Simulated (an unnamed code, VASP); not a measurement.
**TiRu: VASP beside the unnamed code**

Wanted: the spread between two codes on one cell, functional and k mesh. The cell is taken from a series of runs on this material, whose earlier steps may have relaxed, scaled, displaced or heated it; both programs get it as it stands.

Main program and level: unnamed code; plane waves, with VASP 6.6.1 beside it; PBEsol.

## 1. The structure

Symmetry: Pm-3m, No. 221, cubic system. The conventional cell has a = 3.046 Å, b = 3.046 Å, c = 3.046 Å, α = 90.00°, β = 90.00°, γ = 90.00°. Nearest to Ti lie 8 Ru at 2.64 Å. Nearest to Ru lie 8 Ti at 2.64 Å. Farther neighbours are not listed.

Structure file:

```cif
data_structure
_symmetry_space_group_name_H-M 'Pm-3m'
_symmetry_Int_Tables_number 221
_cell_length_a 3.0460
_cell_length_b 3.0460
_cell_length_c 3.0460
_cell_angle_alpha 90.000
_cell_angle_beta 90.000
_cell_angle_gamma 90.000
_cell_volume 28.26
loop_
_atom_site_label
_atom_site_type_symbol
_atom_site_symmetry_multiplicity
_atom_site_Wyckoff_symbol
_atom_site_fract_x
_atom_site_fract_y
_atom_site_fract_z
_atom_site_occupancy
Ti1 Ti 1 b 0.50000 0.50000 0.50000 1
Ru1 Ru 1 a 0.00000 0.00000 0.00000 1
```

## 2. VASP: relaxation of cell and atoms, PBEsol

The relaxed volume is the usual yardstick between codes: in a stiff, nearly cubic crystal its relative difference is about their pressure difference at one cell divided by the bulk modulus.

Lines of VASP's logs that name or quote its potential files are left out.

File INCAR:

```
SYSTEM = TiRu
PREC = Accurate
ENCUT = 500
EDIFF = 1E-07
NELM = 120
ISMEAR = 1
SIGMA = 0.2
LREAL = .FALSE.
ALGO = Normal
GGA = PS
NBANDS = 19
LASPH = .TRUE.
LORBIT = 11
LWAVE = .FALSE.
LCHARG = .FALSE.
ISIF = 3
IBRION = 2
NSW = 80
EDIFFG = -0.005
GGA_COMPAT = .FALSE.
NELMIN = 4
KPAR = 2
```

File POSCAR:

```
TiRu
1.0
    3.0459980000      0.0000000000      0.0000000000
    0.0000000000      3.0459980000      0.0000000000
    0.0000000000      0.0000000000      3.0459980000
Ti Ru
1 1
Direct
    0.5000000000      0.5000000000      0.5000000000
    0.0000000000      0.0000000000      0.0000000000
```

File KPOINTS:

```
Automatic mesh
0
Gamma
16 16 16
0 0 0
```

PAW data sets: Ti_sv and Ru_pv (PBE family, release 64).

Command:

```
$ mpirun -np 2 vasp_std
```

Numbers of over 12 decimals in the logs are rounded to 6 here.

The program printed:

```text
[banner, memory and clock lines left out]
running    2 mpi-ranks, on    1 nodes
 distrk:  each k-point on    1 cores,    2 groups
 distr:  one band on    1 cores,    1 groups

 POSCAR found type information on POSCAR TiRu
 POSCAR found :  2 types and       2 ions
|                                                                             |
|               ----> ADVICE to this user running VASP <----                  |
|                                                                             |
|     You enforced a specific xc type in the INCAR file but a different       |
|     [... a line on the potential file left out ...]
|     I HOPE YOU KNOW WHAT YOU ARE DOING!                                     |
|                                                                             |

 LDA part: xc-table for (Slater+PW92), standard interpolation
 POSCAR, INCAR and KPOINTS ok, starting setup
 FFT: planning ... GRIDC
 FFT: planning ... GRID_SOFT
 FFT: planning ... GRID
 WAVECAR not read
 entering main loop
       N       E                     dE             d eps       ncg     rms          rms(c)
DAV:   1     0.278379361765E+03    0.27838E+03   -0.14245E+04  6286   0.160E+03
DAV:   2    -0.343565073322E+01   -0.28182E+03   -0.27551E+03  6523   0.466E+02
DAV:   3    -0.216468758755E+02   -0.18211E+02   -0.17900E+02 10537   0.107E+02
DAV:   4    -0.222933733235E+02   -0.64650E+00   -0.64501E+00  7192   0.163E+01
DAV:   5    -0.223139999120E+02   -0.20627E-01   -0.20625E-01  8467   0.242E+00    0.152E+01
DAV:   6    -0.207080004919E+02    0.16060E+01   -0.10181E+01  6728   0.314E+01    0.969E+00
DAV:   7    -0.202831159690E+02    0.42488E+00   -0.90696E+00  6771   0.203E+01    0.450E+00
DAV:   8    -0.200079035565E+02    0.27521E+00   -0.12560E+00  7455   0.915E+00    0.157E+00
DAV:   9    -0.200140564456E+02   -0.61529E-02   -0.70832E-02  6867   0.212E+00    0.305E-01
DAV:  10    -0.200141819162E+02   -0.12547E-03   -0.55176E-03  7625   0.674E-01    0.117E-01
DAV:  11    -0.200143841775E+02   -0.20226E-03   -0.52280E-04  7740   0.206E-01    0.948E-02
DAV:  12    -0.200142684800E+02    0.11570E-03   -0.36172E-04  6672   0.115E-01    0.198E-02
DAV:  13    -0.200142695488E+02   -0.10689E-05   -0.13437E-05  7113   0.338E-02    0.876E-03
DAV:  14    -0.200142698466E+02   -0.29771E-06   -0.10250E-06  7241   0.104E-02    0.128E-03
DAV:  15    -0.200142697978E+02    0.48768E-07   -0.99568E-08  4892   0.332E-03
   1 F= -.20014270E+02 E0= -.20013973E+02  d E =-.200143E+02
 curvature:   0.00 expect dE= 0.000E+00 dE for cont linesearch  0.000E+00
 trial: gam= 0.00000 g(F)=  0.000E+00 g(S)=  0.699E-04 ort = 0.000E+00 (trialstep = 0.100E+01)
 search vector abs. value=  0.699E-04
 bond charge predicted
       N       E                     dE             d eps       ncg     rms          rms(c)
DAV:   1    -0.200164904440E+02   -0.22206E-02   -0.46528E-02  6488   0.252E+00    0.423E-01
DAV:   2    -0.200158181722E+02    0.67227E-03   -0.26446E-02  6425   0.106E+00    0.375E-01
DAV:   3    -0.200143268135E+02    0.14914E-02   -0.13711E-02  7459   0.814E-01    0.102E-01
DAV:   4    -0.200141954592E+02    0.13135E-03   -0.10471E-03  7168   0.201E-01    0.335E-02
DAV:   5    -0.200142213474E+02   -0.25888E-04   -0.64748E-05  8763   0.423E-02    0.198E-02
DAV:   6    -0.200142398739E+02   -0.18527E-04   -0.33870E-05  9926   0.278E-02    0.855E-03
DAV:   7    -0.200142410044E+02   -0.11305E-05   -0.23244E-06  6802   0.107E-02    0.218E-03
DAV:   8    -0.200142411273E+02   -0.12289E-06   -0.23445E-07  6565   0.287E-03    0.101E-03
DAV:   9    -0.200142411855E+02   -0.58248E-07   -0.46173E-08  3198   0.168E-03
   2 F= -.20014241E+02 E0= -.20013944E+02  d E =0.286123E-04
 trial-energy change:    0.000029  1 .order    0.000034   -0.000070    0.000137
 step:   0.3714(harm=  0.3377)  dis= 0.00000  next Energy=   -20.014283 (dE=-0.132E-04)
 bond charge predicted
       N       E                     dE             d eps       ncg     rms          rms(c)
DAV:   1    -0.200151755715E+02   -0.93444E-03   -0.18411E-02  6491   0.159E+00    0.264E-01
DAV:   2    -0.200149326133E+02    0.24296E-03   -0.10632E-02  6425   0.666E-01    0.240E-01
DAV:   3    -0.200143234139E+02    0.60920E-03   -0.55817E-03  7483   0.518E-01    0.642E-02
DAV:   4    -0.200142701399E+02    0.53274E-04   -0.41063E-04  7179   0.126E-01    0.204E-02
DAV:   5    -0.200142780835E+02   -0.79436E-05   -0.24558E-05  8722   0.261E-02    0.120E-02
DAV:   6    -0.200142833985E+02   -0.53150E-05   -0.13241E-05 10087   0.160E-02    0.582E-03
DAV:   7    -0.200142835796E+02   -0.18107E-06   -0.10326E-06  6536   0.710E-03    0.135E-03
DAV:   8    -0.200142835459E+02    0.33667E-07   -0.90677E-08  4727   0.169E-03
   3 F= -.20014284E+02 E0= -.20013986E+02  d E =-.137481E-04
 curvature:  -0.17 expect dE=-0.168E-06 dE for cont linesearch -0.168E-06
 trial: gam= 0.00000 g(F)=  0.547E-65 g(S)=  0.999E-06 ort =-0.836E-05 (trialstep = 0.874E+00)
 search vector abs. value=  0.999E-06
 reached required accuracy - stopping structural energy minimisation
```

From OUTCAR (step 2):

```text
ion  position               nearest neighbor table
   1  0.500  0.500  0.500-   2 2.64   2 2.64   2 2.64   2 2.64   2 2.64   2 2.64   2 2.64   2 2.64

  LATTYP: Found a simple cubic cell.
 ALAT       =     3.0459980000

 Subroutine GETGRP returns: Found 48 space group operations
 (whereof 48 operations were pure point group operations)

The static configuration has the point symmetry O_h .

 Found    165 irreducible k-points:

   k-points           NKPTS =    165   k-points in BZ     NKDIM =    165   number of bands    NBANDS=     19

   dimension x,y,z NGX =    24 NGY =   24 NGZ =   24
   dimension x,y,z NGXF=    48 NGYF=   48 NGZF=   48

   ENCUT  =  500.0 eV  36.75 Ry    6.06 a.u.   5.55  5.55  5.55*2*pi/ulx,y,z

   NELECT =      26.0000    total number of electrons

 k-points in reciprocal lattice and weights: Automatic mesh
   0.00000000  0.00000000  0.00000000       0.000
   0.06250000  0.00000000  0.00000000       0.001
   0.12500000  0.00000000  0.00000000       0.001
   0.18750000  0.00000000  0.00000000       0.001
   0.25000000  0.00000000  0.00000000       0.001
   0.31250000  0.00000000  0.00000000       0.001
   0.37500000  0.00000000  0.00000000       0.001
   0.43750000  0.00000000  0.00000000       0.001
   0.50000000  0.00000000  0.00000000       0.001
[...]
0.50000000  0.50000000  0.43750000       0.001
   0.50000000  0.50000000  0.50000000       0.000

 average (electrostatic) potential at core
       1 -69.4666       2 -68.1383

 E-fermi :  11.4156

 k-point     1 :       0.0000    0.0000    0.0000
  band No.  band energies     occupation
    ...
      9       6.3015      2.00000
     10       6.3015      2.00000
     11       9.8836      2.00000
     12       9.8836      2.00000
     13       9.8836      2.00000
     14      12.9594     -0.00000
     15      12.9594     -0.00000
     16      14.7573     -0.00000
     17      14.7573     -0.00000
     18      14.7573     -0.00000
    ...

 k-point     2 :       0.0625    0.0000    0.0000
  band No.  band energies     occupation
    ...
      9       6.3412      2.00000
     10       6.3642      2.00000
     11       9.8701      2.00000
     12       9.8701      2.00000
     13       9.9110      2.00000
     14      12.8816     -0.00000
     15      12.9873     -0.00000
     16      14.6025     -0.00000
     17      14.6025     -0.00000
     18      14.7130     -0.00000
    ...

 k-point     3 :       0.1250    0.0000    0.0000
  band No.  band energies     occupation
    ...
      9       6.4588      2.00000
     10       6.5459      2.00000
     11       9.8331      2.00000
     12       9.8331      2.00000
     13       9.9916      2.00000
     14      12.6566     -0.00000
     15      13.0670     -0.00000
     16      14.2072     -0.00000
     17      14.2072     -0.00000
     18      14.5847     -0.00000
    ...

  Total        0.0037162      0.0037162      0.0037162      0.0000000     -0.0000000      0.0000000
  in kB        0.2108567      0.2108567      0.2108567      0.0000000     -0.0000000      0.0000000
  external PRESSURE =       0.2108567 kB  Pullay stress =       0.0000000 kB

  energy-cutoff  :      500.00
  volume of cell :       28.24
      direct lattice vectors                 reciprocal lattice vectors
     3.045149760  0.000000000 -0.000000000     0.328391074 -0.000000000  0.000000000
     0.000000000  3.045149760  0.000000000    -0.000000000  0.328391074 -0.000000000
    -0.000000000  0.000000000  3.045149760     0.000000000 -0.000000000  0.328391074

 POSITION                                       TOTAL-FORCE (eV/Angst)
 -----------------------------------------------------------------------------------
      1.52257      1.52257      1.52257         0.000000      0.000000      0.000000
      0.00000      0.00000      0.00000        -0.000000     -0.000000      0.000000
 -----------------------------------------------------------------------------------
    total drift:                                0.000000      0.000000     -0.000000

  FREE ENERGIE OF THE ION-ELECTRON SYSTEM (eV)
  ---------------------------------------------------
  free  energy   TOTEN  =       -20.0142835459 eV

  energy  without entropy=      -20.0133917218  energy(sigma->0) =      -20.01398627

 reached required accuracy - stopping structural energy minimisation

 total charge
# of ion       s       p       d       tot
------------------------------------------
    1        2.265   6.214   1.885  10.365
    2        0.408   6.270   6.071  12.749
--------------------------------------------------
tot          2.673  12.484   7.956  23.113

[... 3 further parts left out ...]
```

CONTCAR:

```
TiRu
   1.00000000000000
     3.0451497604740445    0.0000000000000000   -0.0000000000000000
     0.0000000000000000    3.0451497604740445    0.0000000000000000
    -0.0000000000000000    0.0000000000000000    3.0451497604740445
  Ti              Ru
     1     1
Direct
     0.5000000000000000    0.5000000000000000    0.5000000000000000
     0.0000000000000000    0.0000000000000000    0.0000000000000000
```

The run keeps the 48 symmetry operations of its start, so it cannot find a distortion of lower symmetry.

[end of part 1 of 2]

[Lines on the potential files, build, host, timing and source positions are cut from VASP's logs without a mark.]

[Logs are printed without paths, hosts, clocks, repeated set-up lines and the standing remarks that a program may print on its own settings, such as how far it seeks lower states.]

[Hosts, paths, dates, database ids (printed as entryN), source tags and the programs' standing remarks are cut or masked in the printed files.]

[VASP runs that did not converge can be left out without a line of their own.]
